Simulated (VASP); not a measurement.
# ZrSiIr (Pnma) in VASP: single point with PBEsol

Aim: the single point of ZrSiIr with PBEsol.

Everything below comes from runs of VASP 6.6.1. Logs are shortened: lines on timing, memory, paths and dates and some standing lists are left out, and cuts for length are marked.

## (1) The cell of the first run

The structure is orthorhombic, space group Pnma (No. 62). Conventional cell: a = 6.569 Å, b = 3.965 Å, c = 7.396 Å, α = 90.00°, β = 90.00°, γ = 90.00°. Within 3.7 Å of Zr (site symmetry m) lie 6 Si at 2.81 to 3.57 Å and 6 Ir at 2.93 to 3.07 Å and 4 Zr at 3.36 to 3.43 Å. Si (site symmetry m) has 4 Ir at 2.45 to 2.48 Å and 5 Zr at 2.81 to 2.82 Å within 3.2 Å. Ir (site symmetry m) has 4 Si at 2.45 to 2.48 Å and 6 Zr at 2.93 to 3.07 Å and 2 Ir at 2.98 Å within 3.2 Å.

## (2) Single point, PBEsol

The input, INCAR:

```
PREC = Accurate
ENCUT = 520
EDIFF = 1E-6
ISMEAR = 0
SIGMA = 0.1
LREAL = F
LASPH = T
NELM = 100
ALGO = Fast
ISIF = 2
LWAVE = F
LCHARG = F
GGA = PS
NBANDS = 62
```

The input, KPOINTS:

```
regular mesh
0
Gamma
  4 4 4
```

The input, POSCAR:

```
ZrSiIr
1.0
    6.5692279000      0.0000000000      0.0000000000
    0.0000000000      3.9651445900      0.0000000000
    0.0000000000      0.0000000000      7.3956406300
Zr Si Ir
4 4 4
Direct
    0.0167884700      0.2500000000      0.1826006800
    0.5167884700      0.2500000000      0.3173993200
    0.9832115300      0.7500000000      0.8173993200
    0.4832115300      0.7500000000      0.6826006800
    0.2793618800      0.2500000000      0.8827945000
    0.7793618800      0.2500000000      0.6172055000
    0.7206381200      0.7500000000      0.1172055000
    0.2206381200      0.7500000000      0.3827945100
    0.1513411500      0.2500000000      0.5666541600
    0.6513411500      0.2500000000      0.9333458400
    0.8486588500      0.7500000000      0.4333458400
    0.3486588500      0.7500000000      0.0666541600
```

Potentials or basis: VASP PAW PBE potentials, release 64 (Zr_sv, Si, Ir).

Run with:

```
> cat potpaw_PBE.64/Zr_sv/POTCAR potpaw_PBE.64/Si/POTCAR potpaw_PBE.64/Ir/POTCAR > POTCAR
> mpirun -np 1 vasp_std > vasp.out
```

OUTCAR:

```text
PREC = Accurate
   ENCUT = 520
   EDIFF = 1E-6
   ISMEAR = 0
   LREAL = F
   LASPH = T
   NELM = 100
   ISIF = 2
   GGA = PS

 ion  position               nearest neighbor table
   1  0.017  0.250  0.183-   5 2.81   8 2.81   8 2.81   7 2.82   7 2.82  11 2.93  11 2.93   9 2.97
                            10 3.03  12 3.07  12 3.07   3 3.36   3 3.36   2 3.43   2 3.43
   2  0.517  0.250  0.317-   6 2.81   7 2.81   7 2.81   8 2.82   8 2.82  12 2.93  12 2.93  10 2.97
                             9 3.03  11 3.07  11 3.07   4 3.36   4 3.36   1 3.43   1 3.43
   3  0.983  0.750  0.817-   7 2.81   6 2.81   6 2.81   5 2.82   5 2.82   9 2.93   9 2.93  11 2.97
                            12 3.03  10 3.07  10 3.07   1 3.36   1 3.36   4 3.43   4 3.43
   4  0.483  0.750  0.683-   8 2.81   5 2.81   5 2.81   6 2.82   6 2.82  10 2.93  10 2.93  12 2.97
                            11 3.03   9 3.07   9 3.07   2 3.36   2 3.36   3 3.43   3 3.43
   5  0.279  0.250  0.883-  12 2.45  12 2.45  10 2.47   9 2.48   1 2.81   4 2.81   4 2.81   3 2.82
                             3 2.82
   6  0.779  0.250  0.617-  11 2.45  11 2.45   9 2.47  10 2.48   2 2.81   3 2.81   3 2.81   4 2.82
                             4 2.82
   7  0.721  0.750  0.117-  10 2.45  10 2.45  12 2.47  11 2.48   3 2.81   2 2.81   2 2.81   1 2.82
                             1 2.82
   8  0.221  0.750  0.383-   9 2.45   9 2.45  11 2.47  12 2.48   4 2.81   1 2.81   1 2.81   2 2.82
                             2 2.82
   9  0.151  0.250  0.567-   8 2.45   8 2.45   6 2.47   5 2.48   3 2.93   3 2.93   1 2.97  11 2.98
                            11 2.98   2 3.03   4 3.07   4 3.07
  10  0.651  0.250  0.933-   7 2.45   7 2.45   5 2.47   6 2.48   4 2.93   4 2.93   2 2.97  12 2.98
                            12 2.98   1 3.03   3 3.07   3 3.07
  11  0.849  0.750  0.433-   6 2.45   6 2.45   8 2.47   7 2.48   1 2.93   1 2.93   3 2.97   9 2.98
                             9 2.98   4 3.03   2 3.07   2 3.07
  12  0.349  0.750  0.067-   5 2.45   5 2.45   7 2.47   8 2.48   2 2.93   2 2.93   4 2.97  10 2.98
                            10 2.98   3 3.03   1 3.07   1 3.07

  LATTYP: Found a simple orthorhombic cell.
 ALAT       =     3.9651445900
 B/A-ratio  =     1.6567435943
 C/A-ratio  =     1.8651629120

  Lattice vectors:

 A1 = (   0.0000000000,  -3.9651445900,   0.0000000000)
 A2 = (   6.5692279000,   0.0000000000,   0.0000000000)
 A3 = (   0.0000000000,   0.0000000000,   7.3956406300)

Analysis of symmetry for initial positions (statically):
=====================================================================
 Subroutine PRICEL returns:
 Original cell was already a primitive cell.

 Routine SETGRP: Setting up the symmetry group for a
 simple orthorhombic supercell.

[... 156 lines left out ...]
   EFERMI_NEDOS =   21; number of points for ismear=-14 and -15
   IALGO  =     68    algorithm
   IMIX   =      4    mixing-type and parameters
     AMIX     =   0.40;   BMIX     =  1.00
     AMIX_MAG =   1.60;   BMIX_MAG =  1.00
  volume/ion in A,a.u.               =      16.05       108.33
  Fermi-wavevector in a.u.,A,eV,Ry     =   1.315705  2.486321 23.552760  1.731079
  Thomas-Fermi vector in A             =   2.445869
   LORBIT       =      0    0 simple, 1 ext, 2 COOP (PROOUT), +10 PAW based schemes
   GGA     = PS    functional components
   LHFCALC =     F    Hartree Fock is set to
   AEXX    =    0.0000 exact exchange contribution
   IVDW    =     0    specifies the selected vdW correction
   LEPSILON=     F    determine dielectric tensor
   LRPA    =     F    only Hartree local field effects (RPA)
 non-spin polarized calculation
 RMM-DIIS sequential band-by-band and
 Gauss-broadening in eV      SIGMA  =   0.10
  energy-cutoff  :      520.00
  volume of cell :      192.64
 maximum number of plane-waves:      5220
 NGX is ok and might be reduce to    50
   NGX = 25   NGY = 15   NGZ = 27

 number of electron     100.0000000 magnetization

 Free energy of the ion-electron system (eV)
  ---------------------------------------------------
  ext. energy  EPLUGINS =         0.00000000
  ---------------------------------------------------
  free energy    TOTEN  =      -112.74818002 eV

  energy without entropy =     -112.70336710  energy(sigma->0) =     -112.72577356

 E-fermi :  10.1574     XC(G=0): -12.3756

 val. band max:       10.1343894896   @ k =   0.5000   0.0000   0.2500
 cond. band min:      10.1584992581   @ k =   0.0000   0.0000   0.5000
 fundamental gap:      0.0241097685
 Fermi energy:        10.1573784963

 k-point     1 :       0.0000    0.0000    0.0000
  band No.  band energies     occupation
      1     -38.5500      2.00000
      2     -38.5276      2.00000
      3     -38.5216      2.00000
      4     -38.5005      2.00000
      5     -16.8317      2.00000
      6     -16.7783      2.00000
[... 1549 lines left out ...]
     61      13.7095      0.00000
     62      13.8768      0.00000

 [... further k-points ...]

------------------------ aborting loop because EDIFF is reached ----------------------------------------

  FORCE on cell =-STRESS in cart. coord.  units (eV):
  Direction    XX          YY          ZZ          XY          YZ          ZX
  --------------------------------------------------------------------------------------
  -------------------------------------------------------------------------------------
  Total       -3.9955692     -4.1890059     -3.4526295      0.0000000      0.0000000      0.0000000
  in kB      -33.2307456    -34.8395392    -28.7151709      0.0000000      0.0000000      0.0000000
  external PRESSURE =     -32.2618185 kB  Pullay stress =       0.0000000 kB

 VOLUME and BASIS-vectors are now :
 -----------------------------------------------------------------------------
  energy-cutoff  :      520.00
  volume of cell :      192.64
      direct lattice vectors                 reciprocal lattice vectors
     6.569227900  0.000000000  0.000000000     0.152224891  0.000000000  0.000000000
     0.000000000  3.965144590  0.000000000     0.000000000  0.252197613  0.000000000
     0.000000000  0.000000000  7.395640630     0.000000000  0.000000000  0.135214791

 POSITION                                       TOTAL-FORCE (eV/Angst)
 -----------------------------------------------------------------------------------
      0.11029      0.99129      1.35045        -0.026015      0.000000     -0.024242
      3.39490      0.99129      2.34737        -0.026015     -0.000000      0.024242
      6.45894      2.97386      6.04519         0.026015      0.000000      0.024242
      3.17433      2.97386      5.04827         0.026015      0.000000     -0.024242
      1.83519      0.99129      6.52883        -0.034141      0.000000     -0.033530
      5.11981      0.99129      4.56463        -0.034141      0.000000      0.033530
      4.73404      2.97386      0.86681         0.034141      0.000000      0.033530
      1.44942      2.97386      2.83101         0.034141      0.000000     -0.033530
      0.99419      0.99129      4.19077        -0.102793     -0.000000     -0.069559
      4.27881      0.99129      6.90269        -0.102793     -0.000000      0.069559
      5.57503      2.97386      3.20487         0.102793      0.000000      0.069559
      2.29042      2.97386      0.49295         0.102793      0.000000     -0.069559
 -----------------------------------------------------------------------------------
    total drift:                               -0.000001     -0.000000      0.000002

  FREE ENERGIE OF THE ION-ELECTRON SYSTEM (eV)
  ---------------------------------------------------
  free  energy   TOTEN  =      -112.7481800172 eV

  energy  without entropy=     -112.7033670950  energy(sigma->0) =     -112.72577356
```

OSZICAR:

```text
N       E                     dE             d eps       ncg     rms          rms(c)
DAV:   1     0.107615208637E+04    0.10762E+04   -0.46829E+04  3348   0.159E+03
DAV:   2    -0.288685971000E+01   -0.10790E+04   -0.10388E+04  3356   0.482E+02
DAV:   3    -0.110238643814E+03   -0.10735E+03   -0.10346E+03  4888   0.136E+02
[... 22 lines left out ...]
RMM:  26    -0.112748175175E+03   -0.40865E-06   -0.17313E-05  4469   0.142E-02    0.247E-02
RMM:  27    -0.112748176231E+03   -0.10564E-05   -0.14173E-05  4081   0.138E-02    0.172E-02
RMM:  28    -0.112748178185E+03   -0.19536E-05   -0.13378E-05  4133   0.149E-02    0.665E-03
RMM:  29    -0.112748179240E+03   -0.10553E-05   -0.86739E-06  3111   0.112E-02    0.487E-03
RMM:  30    -0.112748180017E+03   -0.77692E-06   -0.76073E-06  3459   0.103E-02
   1 F= -.11274818E+03 E0= -.11272577E+03  d E =-.448129E-01
```

Wall time 12 min (1 thread of AMD EPYC 7R13 (Zen 3), shared host); peak memory 0.41 GiB.

What came out:

```yaml
Free_energy: -112.7482 eV
Pressure: -3.2 GPa
Largest_force: 0.124 eV/Å
Band_gap_on_the_k_mesh: zero (bands 50 and 51 overlap by 0.69 eV)
```

Forces in eV/Å, atoms in the order of the input:
```
Zr  -0.026  0.000 -0.024
Zr  -0.026  0.000  0.024
Zr   0.026  0.000  0.024
Zr   0.026  0.000 -0.024
Si  -0.034  0.000 -0.034
Si  -0.034  0.000  0.034
Si   0.034  0.000  0.034
Si   0.034  0.000 -0.034
Ir  -0.103  0.000 -0.070
Ir  -0.103  0.000  0.070
Ir   0.103  0.000  0.070
Ir   0.103  0.000 -0.070
```

Caveat: the k points lie up to 0.40 Å⁻¹ apart, too coarse for converged energies and pressures of a metal; the PAW data sets were made with another functional, which shifts forces and pressure a little; spin-orbit coupling is left out, which moves the levels of the heavy elements.

The gap in the log of VASP goes by the Fermi energy; the results here count the filled bands.